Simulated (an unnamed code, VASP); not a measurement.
# Cross-check of K2Se between VASP and the unnamed code

One calculation is typed for both programs; each brings its own data sets and cutoff. How far apart do they land? The cell is taken from a series of VASP runs on this material, whose earlier steps may have relaxed, scaled or displaced it; both programs get it as it stands.

Calculated with the unnamed code; plane waves, with VASP 6.6.1 beside it; band structure at LDA, spin-orbit coupling and single point at LDA, spin-orbit coupling.

**1. The starting structure**

Symmetry: Fm-3m, No. 225, cubic system. Conventional cell: a = 7.676 Å, b = 7.676 Å, c = 7.676 Å, α = 90.00°, β = 90.00°, γ = 90.00°. K has 4 Se at 3.32 Å nearest. Nearest to Se lie 8 K at 3.32 Å. Farther neighbours and most contacts between anions are not listed.

Structure file:

```
K Se
1.0
     0.00000    3.83800    3.83800
     3.83800    0.00000    3.83800
     3.83800    3.83800    0.00000
K Se
2 1
Cartesian
  1.9190 1.9190 1.9190
  5.7570 5.7570 5.7570
  0.0000 0.0000 0.0000
```

**2. VASP: band structure, LDA, spin-orbit coupling**

The same path points are solved in both programs, so levels can be compared one by one.

Lines of VASP's logs that name or quote its potential files are left out.

INCAR reads:

```
SYSTEM = K2Se
PREC = Accurate
ENCUT = 400
EDIFF = 1E-06
NELM = 100
ISMEAR = 0
SIGMA = 0.02
LREAL = .FALSE.
ALGO = Normal
GGA = CA
LNONCOLLINEAR = .TRUE.
MAGMOM = 0 0 0 0 0 0 0 0 0
NBANDS = 36
GGA_COMPAT = .FALSE.
LASPH = .TRUE.
LSORBIT = .TRUE.
LORBIT = 11
LWAVE = .FALSE.
LCHARG = .FALSE.
KPAR = 4
ISIF = 2
```

POSCAR reads:

```
K2Se
1.0
    0.0000000000      3.8380000000      3.8380000000
    3.8380000000      0.0000000000      3.8380000000
    3.8380000000      3.8380000000      0.0000000000
K Se
2 1
Direct
    0.2500000000      0.2500000000      0.2500000000
    0.7500000000      0.7500000000      0.7500000000
    0.0000000000      0.0000000000      0.0000000000
```

KPOINTS reads:

```
Automatic mesh
0
Gamma
6 6 6
0 0 0
```

KPOINTS_OPT reads:

```
Line mode
16
Line-mode
Reciprocal
  0.00000000   0.00000000   0.00000000 GAMMA
  0.50000000   0.00000000   0.50000000 X

  0.50000000   0.00000000   0.50000000 X
  0.50000000   0.25000000   0.75000000 W

  0.50000000   0.25000000   0.75000000 W
  0.37500000   0.37500000   0.75000000 K

  0.37500000   0.37500000   0.75000000 K
  0.00000000   0.00000000   0.00000000 GAMMA

  0.00000000   0.00000000   0.00000000 GAMMA
  0.50000000   0.50000000   0.50000000 L

  0.50000000   0.50000000   0.50000000 L
  0.62500000   0.25000000   0.62500000 U

  0.62500000   0.25000000   0.62500000 U
  0.50000000   0.25000000   0.75000000 W

  0.50000000   0.25000000   0.75000000 W
  0.50000000   0.50000000   0.50000000 L

  0.50000000   0.50000000   0.50000000 L
  0.37500000   0.37500000   0.75000000 K

  0.62500000   0.25000000   0.62500000 U
  0.50000000   0.00000000   0.50000000 X
```

PAW data sets: K_sv and Se (LDA family, release 64).

Started as:

```
$ mpirun -np 4 vasp_ncl
```

Numbers of over 12 decimals in the logs are rounded to 6 here.

Log:

```text
[banner, memory and clock lines left out]
running    4 mpi-ranks, on    1 nodes
 distrk:  each k-point on    1 cores,    4 groups
 distr:  one band on    1 cores,    1 groups

 POSCAR found type information on POSCAR K Se
 POSCAR found :  2 types and       3 ions
 LDA part: xc-table for (Slater(with rela. corr.)+CA(PZ))
 , standard interpolation
 POSCAR, INCAR and KPOINTS ok, starting setup
 FFT: planning ... GRIDC
 FFT: planning ... GRID_SOFT
 FFT: planning ... GRID
 WAVECAR not read
 entering main loop
       N       E                     dE             d eps       ncg     rms          rms(c)
DAV:   1     0.152756195626E+03    0.15276E+03   -0.91085E+03  1152   0.943E+02
DAV:   2     0.301787768489E+01   -0.14974E+03   -0.14224E+03  1368   0.315E+02
DAV:   3    -0.103545254391E+02   -0.13372E+02   -0.13303E+02  1776   0.728E+01
DAV:   4    -0.109364695360E+02   -0.58194E+00   -0.57962E+00  1772   0.147E+01
DAV:   5    -0.109555336069E+02   -0.19064E-01   -0.19062E-01  1692   0.208E+00    0.530E+00
DAV:   6    -0.999438258266E+01    0.96115E+00   -0.14658E+00  1464   0.645E+00    0.422E+00
DAV:   7    -0.989205333522E+01    0.10233E+00   -0.66018E-01  1432   0.316E+00    0.279E+00
DAV:   8    -0.989069878292E+01    0.13546E-02   -0.14337E-01  1588   0.163E+00    0.144E+00
DAV:   9    -0.989090438319E+01   -0.20560E-03   -0.82973E-03  1380   0.532E-01    0.404E-01
DAV:  10    -0.988939402878E+01    0.15104E-02   -0.94758E-03  1524   0.345E-01    0.149E-01
DAV:  11    -0.989001676917E+01   -0.62274E-03   -0.13126E-03  1352   0.192E-01    0.574E-02
DAV:  12    -0.989002022123E+01   -0.34521E-05   -0.91979E-05  1852   0.526E-02    0.373E-02
DAV:  13    -0.989003080088E+01   -0.10580E-04   -0.19309E-05  1324   0.173E-02    0.259E-02
DAV:  14    -0.989004191070E+01   -0.11110E-04   -0.74927E-06  1048   0.121E-02    0.634E-03
DAV:  15    -0.989004195541E+01   -0.44704E-07   -0.21720E-07  1096   0.411E-03
   1 F= -.98900420E+01 E0= -.98900420E+01  d E =-.171854E-26  mag=     0.0000     0.0000    -0.0000
 Start KPOINTS_OPT (optional k-point list driver)
k-point batch [1-16\160]
       N       E                     dE             ncg
DAV:   1    -0.242359417221E+04   -0.64273E+04     1152
DAV:   2    -0.474244979424E+04   -0.23189E+04     1360
DAV:   3    -0.494746865092E+04   -0.20502E+03     1784
DAV:   4    -0.495812169227E+04   -0.10653E+02     1776
DAV:   5    -0.495848201530E+04   -0.36032E+00     1664
DAV:   6    -0.495848769724E+04   -0.56819E-02     1800
DAV:   7    -0.495848781122E+04   -0.11398E-03     1616
DAV:   8    -0.495848781596E+04   -0.47434E-05     1444
DAV:   9    -0.495848781605E+04   -0.88813E-07     1120
[...]
k-point batch [145-160\160]
       N       E                     dE             ncg
DAV:   1    -0.237316704622E+04   -0.11131E+05     1152
DAV:   2    -0.474021620961E+04   -0.23670E+04     1360
DAV:   3    -0.495005782748E+04   -0.20984E+03     1792
DAV:   4    -0.496182229603E+04   -0.11764E+02     1888
DAV:   5    -0.496215134413E+04   -0.32905E+00     1644
DAV:   6    -0.496215574286E+04   -0.43987E-02     1764
DAV:   7    -0.496215585340E+04   -0.11054E-03     1728
DAV:   8    -0.496215585498E+04   -0.15746E-05     1352
DAV:   9    -0.496215585506E+04   -0.86387E-07     1128
```

Hardware: 4 MPI ranks of AMD EPYC 7R43 (Zen 3), shared host.

OUTCAR, selected parts (step 2):

```text
ion  position               nearest neighbor table
   1  0.250  0.250  0.250-
   2  0.750  0.750  0.750-
   3  0.000  0.000  0.000-

  LATTYP: Found a face centered cubic cell.
 ALAT       =     7.6760000000

 Subroutine GETGRP returns: Found 48 space group operations
 (whereof 48 operations were pure point group operations)

The static configuration has the point symmetry O_h .

 Found     16 irreducible k-points:

   k-points           NKPTS =     16   k-points in BZ     NKDIM =     16   number of bands    NBANDS=     36

   dimension x,y,z NGX =    36 NGY =   36 NGZ =   36
   dimension x,y,z NGXF=    72 NGYF=   72 NGZF=   72

   ENCUT  =  400.0 eV  29.40 Ry    5.42 a.u.   8.85  8.85  8.85*2*pi/ulx,y,z

   NELECT =      24.0000    total number of electrons

 k-points in reciprocal lattice and weights: Automatic mesh
   0.00000000  0.00000000  0.00000000       0.005
   0.16666667  0.00000000  0.00000000       0.037
   0.33333333  0.00000000  0.00000000       0.037
   0.50000000  0.00000000  0.00000000       0.019
   0.16666667  0.16666667  0.00000000       0.028
   0.33333333  0.16666667  0.00000000       0.111
   0.50000000  0.16666667  0.00000000       0.111
  -0.33333333  0.16666667  0.00000000       0.111
  -0.16666667  0.16666667  0.00000000       0.056
[...]
-0.33333333  0.33333333  0.16666667       0.111
  -0.33333333  0.50000000  0.16666667       0.056

 average (electrostatic) potential at core
       1 -36.7430       2 -36.7430       3 -62.5775

 E-fermi :  -0.6297

 k-point     1 :       0.0000    0.0000    0.0000
  band No.  band energies     occupation
    ...
     20      -1.2112      1.00000
     21      -0.9140      1.00000
     22      -0.9140      1.00000
     23      -0.9140      1.00000
     24      -0.9140      1.00000
     25       1.0351      0.00000
     26       1.0351      0.00000
     27       4.2789      0.00000
     28       4.2789      0.00000
     29       4.2789      0.00000
    ...

 k-point     2 :       0.1667    0.0000    0.0000
  band No.  band energies     occupation
    ...
     20      -1.3176      1.00000
     21      -1.0147      1.00000
     22      -1.0147      1.00000
     23      -0.8860      1.00000
     24      -0.8860      1.00000
     25       1.6194      0.00000
     26       1.6194      0.00000
     27       4.2928      0.00000
     28       4.2928      0.00000
     29       4.2953      0.00000
    ...

 k-point     3 :       0.3333    0.0000    0.0000
  band No.  band energies     occupation
    ...
     20      -1.5280      1.00000
     21      -1.0072      1.00000
     22      -1.0072      1.00000
     23      -0.8300      1.00000
     24      -0.8300      1.00000
     25       2.6485      0.00000
     26       2.6485      0.00000
     27       4.3944      0.00000
     28       4.3944      0.00000
     29       4.4014      0.00000
    ...

  Total       -1.0077389     -1.0077389     -1.0077389      0.0000000      0.0000000     -0.0000000
  in kB      -14.2795224    -14.2795224    -14.2795224      0.0000000      0.0000000     -0.0000000
  external PRESSURE =     -14.2795224 kB  Pullay stress =       0.0000000 kB

  energy-cutoff  :      400.00
  volume of cell :      113.07
      direct lattice vectors                 reciprocal lattice vectors
     0.000000000  3.838000000  3.838000000    -0.130276186  0.130276186  0.130276186
     3.838000000  0.000000000  3.838000000     0.130276186 -0.130276186  0.130276186
     3.838000000  3.838000000  0.000000000     0.130276186  0.130276186 -0.130276186

 POSITION                                       TOTAL-FORCE (eV/Angst)
 -----------------------------------------------------------------------------------
      1.91900      1.91900      1.91900         0.000000      0.000000      0.000000
      5.75700      5.75700      5.75700        -0.000000     -0.000000     -0.000000
      0.00000      0.00000      0.00000        -0.000000      0.000000     -0.000000
 -----------------------------------------------------------------------------------
    total drift:                                0.000000      0.000000      0.000000

  FREE ENERGIE OF THE ION-ELECTRON SYSTEM (eV)
  ---------------------------------------------------
  free  energy   TOTEN  =        -9.8900419554 eV

  energy  without entropy=       -9.8900419554  energy(sigma->0) =       -9.89004196

 Spin-Orbit-Coupling matrix elements
 Ion:    1  E_soc:     -0.0088728
 Ion:    2  E_soc:     -0.0088728
 Ion:    3  E_soc:     -0.0401316

 total charge
# of ion       s       p       d       tot
------------------------------------------
    1        1.965   5.556   0.033   7.554
    2        1.965   5.556   0.033   7.554
    3        1.438   2.396   0.001   3.835
--------------------------------------------------
tot          5.368  13.507   0.066  18.942

 magnetization (x)
# of ion       s       p       d       tot
------------------------------------------
    1        0.000   0.000   0.000   0.000
    2       -0.000   0.000   0.000  -0.000
    3        0.000   0.000   0.000   0.000
--------------------------------------------------
tot          0.000   0.000   0.000   0.000

 magnetization (y)
# of ion       s       p       d       tot
------------------------------------------
    1        0.000   0.000   0.000   0.000
    2        0.000   0.000   0.000   0.000
    3        0.000   0.000   0.000   0.000
--------------------------------------------------
tot          0.000   0.000   0.000   0.000

 magnetization (z)
# of ion       s       p       d       tot
------------------------------------------
    1       -0.000   0.000   0.000  -0.000
    2       -0.000   0.000   0.000  -0.000
    3        0.000   0.000  -0.000   0.000
--------------------------------------------------
tot         -0.000   0.000  -0.000  -0.000

[... 3 further parts left out ...]
```

The run ends at a pressure of -1.43 GPa.

**3. The unnamed code: band structure, LDA, spin-orbit coupling**

The unnamed code runs on its fully relativistic PAW (standard-fr) files.

The same cell, functional (in two slightly different forms), mesh and smearing now go to the unnamed code, which takes its cutoff from its data sets.

input.yaml reads:

```yaml
crystal:
  lattice:
    - [0.0, 3.838, 3.838]
    - [3.838, 0.0, 3.838]
    - [3.838, 3.838, 0.0]
  atoms:
    - { symbol: K, position: [0.25, 0.25, 0.25] }
    - { symbol: K, position: [0.75, 0.75, 0.75] }
    - { symbol: Se, position: [0.0, 0.0, 0.0] }
hamiltonian:
  xc: lda
  pseudopotentials: { kind: paw_fr }
magnetization:
  noncollinear: true
  spin_orbit: true
kpoints:
  mp_grid: { grid: [6, 6, 6] }
  band_path:
    path:
      - [0.0, 0.0, 0.0]
      - [0.16667, 0.0, 0.16667]
      - [0.33333, 0.0, 0.33333]
      - [0.5, 0.0, 0.5]
      - [0.5, 0.08333, 0.58333]
      - [0.5, 0.18333, 0.68333]
      - [0.5, 0.25, 0.75]
      - [0.45, 0.3, 0.75]
      - [0.40833, 0.34167, 0.75]
      - [0.35, 0.35, 0.7]
      - [0.225, 0.225, 0.45]
      - [0.075, 0.075, 0.15]
      - [0.03333, 0.03333, 0.03333]
      - [0.23333, 0.23333, 0.23333]
      - [0.4, 0.4, 0.4]
      - [0.51667, 0.46667, 0.51667]
      - [0.55833, 0.38333, 0.55833]
      - [0.60833, 0.28333, 0.60833]
      - [0.60833, 0.25, 0.64167]
      - [0.55833, 0.25, 0.69167]
      - [0.51667, 0.25, 0.73333]
      - [0.5, 0.3, 0.7]
      - [0.5, 0.38333, 0.61667]
      - [0.5, 0.48333, 0.51667]
      - [0.475, 0.475, 0.55]
      - [0.425, 0.425, 0.65]
      - [0.38333, 0.38333, 0.73333]
      - [0.59167, 0.18333, 0.59167]
      - [0.55, 0.1, 0.55]
      - [0.5, 0.0, 0.5]
    npoints: 1
scf:
  occupations: { method: gaussian, width: 0.02 }
  n_extra_bands: 14
output:
  forces: true
  stress: true
  eigenvalues: true
```

Started as:

```
$ dft run input.yaml --threads 2 --pin off --max-ram 4608MiB --backend cpu --events-out ev --progress --plain --runs-dir out
```

Log:

```text
scf.n_extra_bands = 14 over 34 filled bands (N_el = 34.0): the run solves 48 bands
Engine: dft, aarch64-unknown-linux-gnu
Pseudopotentials: kind: paw_fr
Pseudopotential: K, paw_fr, valence charge 9, recommended cutoff 420 eV (normal), K.paw#standard-fr
Pseudopotential: Se, paw_fr, valence charge 16, recommended cutoff 420 eV (normal), Se.paw#standard-fr
Functional definition: SPW92
  exchange = slater_x
  correlation = pw_c
non-collinear run that drives no moment, with spin-orbit: no starting moment large enough to seed its density (crystal.atoms[].spin), no starting occupations that ask for one, no magnetisation constraint and no magnetic field, so the semilocal B_xc is pinned to zero
Crystal: 3 atoms, lattice volume = 113.069 Å³
Basis set: ecut = 420 eV, 2229 PW (Γ)
Bands: 48, of which v1, the nominal top of the filled ones, is band 34 counted from 1 (33 counted from 0)
Symmetry: 48 space group operations + 48 with time reversal
Magnetic group: BNS 225.117 (UNI 1619), of the structure as read, at distance tolerance 4.8e-5 Å
k-points: 16 of 216
Projection manifold: j_resolved (fully-relativistic pseudo-atomic orbitals)
Non-local potential: K, projectors of the file, l = 0: 3, l = 1: 4, l = 2: 4
Non-local potential: Se, projectors of the file, l = 0: 2, l = 1: 4, l = 2: 6, l = 3: 2
PAW form: soft (Blöchl's): semilocal exchange-correlation on the pseudo side does not see the compensation charge
PAW frozen core: K, regenerated for the run's functional, and the local potential with it (the file was generated under x = pbe(κ = 0.804, μ = 0.219515), c = pbe(β = 0.066725))
PAW frozen core: Se, regenerated for the run's functional, and the local potential with it (the file was generated under x = pbe(κ = 0.804, μ = 0.219515), c = pbe(β = 0.066725))
PAW one-centre angular grid: K, 110 points (default); XC on 64 Gauss nodes
PAW one-centre angular grid: Se, 590 points (default); XC on 64 Gauss nodes
Initial density: superposition of atomic densities (chi_scale 0.1, normalization cell, long waves kept (reshape's long-wave potential 0.00 eV rms))
Initial wavefunctions: pseudopotential atomic-orbital guess
Functional: x = slater, c = lda
SCF iter   1: F=—  HF=-8380.842091 eV  |F-HF|=—  |Δ(HF+E_count)|=         —  Δρ=4.60e-2  dr2=4.01e0  dr2_m=0.00e0 (ungated)  ethr=3.10e-3  |M|=0.00e0 ∫|m|=0.00e0 μB  |m|>n=0.0e0 m-floor=0.0e0 τ_xc=0.0e0  β_m=0.30  ⟨swp⟩=9.0  Hψ=2245  notcnv=0  defer=28
preconditioner: auto → none  [insulator: Δε(μ)=0.977 eV  Ē_g=14.762 eV  σ=0.020 eV  W_gap=1.00  n_scr=14 (ndim 8)  ℏωp=15.6 eV  f_vac=0.014  D(μ)=0.00/eV (n_scr^D=0)  ε∞_Penn≈2.1]
SCF iter   2: F=—  HF=-8379.545557 eV  |F-HF|=—  |Δ(HF+E_count)|=    1.30e0  Δρ=1.91e-2  dr2=4.55e-1  dr2_m=0.00e0 (ungated)  ethr=3.10e-3  |M|=0.00e0 ∫|m|=0.00e0 μB  |m|>n=0.0e0 m-floor=0.0e0 τ_xc=0.0e0  β_m=0.35  ⟨swp⟩=4.0  Hψ=860  notcnv=0  defer=124
SCF iter   3: F=—  HF=-8379.374538 eV  |F-HF|=—  |Δ(HF+E_count)|=   1.71e-1  Δρ=9.84e-3  dr2=1.10e-1  dr2_m=0.00e0 (ungated)  ethr=1.34e-3  |M|=0.00e0 ∫|m|=0.00e0 μB  |m|>n=0.0e0 m-floor=0.0e0 τ_xc=0.0e0  β_m=0.52  ⟨swp⟩=3.0  Hψ=564  notcnv=0  defer=124
SCF iter   4: F=—  HF=-8379.329015 eV  |F-HF|=—  |Δ(HF+E_count)|=   4.55e-2  Δρ=1.47e-3  dr2=2.23e-3  dr2_m=0.00e0 (ungated)  ethr=3.24e-4  |M|=0.00e0 ∫|m|=0.00e0 μB  |m|>n=0.0e0 m-floor=0.0e0 τ_xc=0.0e0  β_m=0.59  ⟨swp⟩=3.0  Hψ=644  notcnv=0  defer=124
SCF iter   5: F=—  HF=-8379.328728 eV  |F-HF|=—  |Δ(HF+E_count)|=   2.88e-4  Δρ=1.20e-4  dr2=9.87e-6  dr2_m=0.00e0 (ungated)  ethr=6.56e-6  |M|=0.00e0 ∫|m|=0.00e0 μB  |m|>n=0.0e0 m-floor=0.0e0 τ_xc=0.0e0  β_m=0.80  ⟨swp⟩=3.0  Hψ=644  notcnv=0  defer=124
SCF iter   6: F=—  HF=-8379.328697 eV  |F-HF|=—  |Δ(HF+E_count)|=   3.08e-5  Δρ=2.91e-5  dr2=1.62e-6  dr2_m=0.00e0 (ungated)  ethr=2.90e-8  |M|=0.00e0 ∫|m|=0.00e0 μB  |m|>n=0.0e0 m-floor=0.0e0 τ_xc=0.0e0  β_m=0.71  ⟨swp⟩=2.0  Hψ=656  notcnv=0  defer=124
SCF iter   7: F=-8379.328696 eV  HF=-8379.328696 eV  |F-HF|=3.87e-8  |Δ(HF+E_count)|=   6.64e-7  Δρ=4.12e-6  dr2=3.11e-8  dr2_m=0.00e0 (ungated)  ethr=2.94e-10  |M|=0.00e0 ∫|m|=0.00e0 μB  |m|>n=0.0e0 m-floor=0.0e0 τ_xc=0.0e0  ⟨swp⟩=10.0  Hψ=2031  notcnv=0
SCF 1 converged in 7 iterations: F = -8379.328696 eV  dr2 = 3.11e-8
  greatest PAW one-centre occupation: 0.999 electrons in one spin orbital (limit 2), on the Se atom at site 2 (counted from 0), in its partial waves of l = 2
NSCF: frozen V_eff on 30 k-points
SCF converged after 7 iterations
Magnetization: |M| = 0.0000 μB,  M = (+0.0000, +0.0000, +0.0000) μB
Absolute magnetization: 0.0000 μB (∫|m|)
  site 0: m = (+0.0000, +0.0000, +0.0000) μB, |m| = 0.0000 μB  (R = 1.37 Å)
  site 1: m = (+0.0000, +0.0000, +0.0000) μB, |m| = 0.0000 μB  (R = 1.37 Å)
  site 2: m = (+0.0000, +0.0000, +0.0000) μB, |m| = 0.0000 μB  (R = 1.37 Å)
Free energy (F): -8379.328696 eV
Harris-Foulkes:  -8379.328696 eV  (|F-HF|=3.87e-8)
Internal energy: -8379.328696 eV  (E = F + TS)
E sigma→0 (E₀):  -8379.328696 eV
Fermi energy:    3.506350 eV
--- Per-component energies (eV) ---
  E_band       = -654.925102
  E_kinetic    = 626.872472
  E_local      = -4293.399643  (includes V_loc(G=0)·N_el)
  E_nonlocal   = -558.278535
  E_hartree    = 1921.694633
  E_xc         = -369.753984
  E_vxc        = -425.860022  (∫ρ·V_xc dr)
  E_paw        = -3312.772531  (= ΣΔE_a)
  E_vpaw       = 152.343247  (= ΣTr[D̂ρ^β])
  E_aug_tail   = -0.000602  (compensation charges beyond the density's cutoff)
  E_ewald      = -2396.430602
  E_core_change = 2.740096  (= ΣΔE_core)
  E_smearing   = -0.000000  (= −TS)
  E_closure    = -0.000000  (closes the sum)
  Σ components = -8379.328696   (vs F -8379.328696, Δ=0.00e0)
--- Forces (eV/Å), atoms counted from 1 ---
  atom   1  K     -0.00000000    -0.00000000    -0.00000000
  atom   2  K     -0.00000000    -0.00000000    -0.00000000
  atom   3  Se    -0.00000000    -0.00000000     0.00000000
  max |Σ_I F_I| component: 6.94e-18 eV/Å
--- Stress (GPa, compression-positive) ---
       -1.480699       0.000000      -0.000000
       -0.000000      -1.480699      -0.000000
       -0.000000       0.000000      -1.480699
  P = ⅓ Tr σ = -1.4807 GPa (-14.807 kbar)
--- Band table (eV; the first three rows and the last of 16) ---
  k-point 0: bands = [... 30 lower, 2.4668, 2.4668, 2.4668, 2.4668, 4.4066, 4.4066, 7.6679, 7.6679, ... 10 higher]
  k-point 1: bands = [... 30 lower, 2.3648, 2.3648, 2.4948, 2.4948, 4.9910, 4.9910, 7.6806, 7.6806, ... 10 higher]
  k-point 2: bands = [... 30 lower, 2.3709, 2.3709, 2.5508, 2.5508, 6.0205, 6.0205, 7.7793, 7.7793, ... 10 higher]
  k-point 15: bands = [... 30 lower, 2.2845, 2.2845, 2.5324, 2.5324, 5.8732, 5.8732, 7.5331, 7.5331, ... 10 higher]
```

Run time: 31 s. Hardware: 2 threads of Arm Neoverse N1, shared host; peak memory 0.56 GiB; 60 s of CPU time.

In the SCF lines HF is the Harris–Foulkes energy and dr2 the Hartree energy of the density residual, in eV; the loop may stop once dr2 is under the threshold and the program's other checks hold. Hψ counts applications of the Hamiltonian.

(Part 1 of 2 ends here.)

[Lines on the potential files, build, host, timing and source positions are cut from VASP's logs without a mark.]

[Logs are printed without paths, hosts, clocks, repeated set-up lines and the standing remarks that a program may print on its own settings, such as how far it seeks lower states.]

[Hosts, paths, dates, database ids (printed as entryN), source tags and the programs' standing remarks are cut or masked in the printed files.]
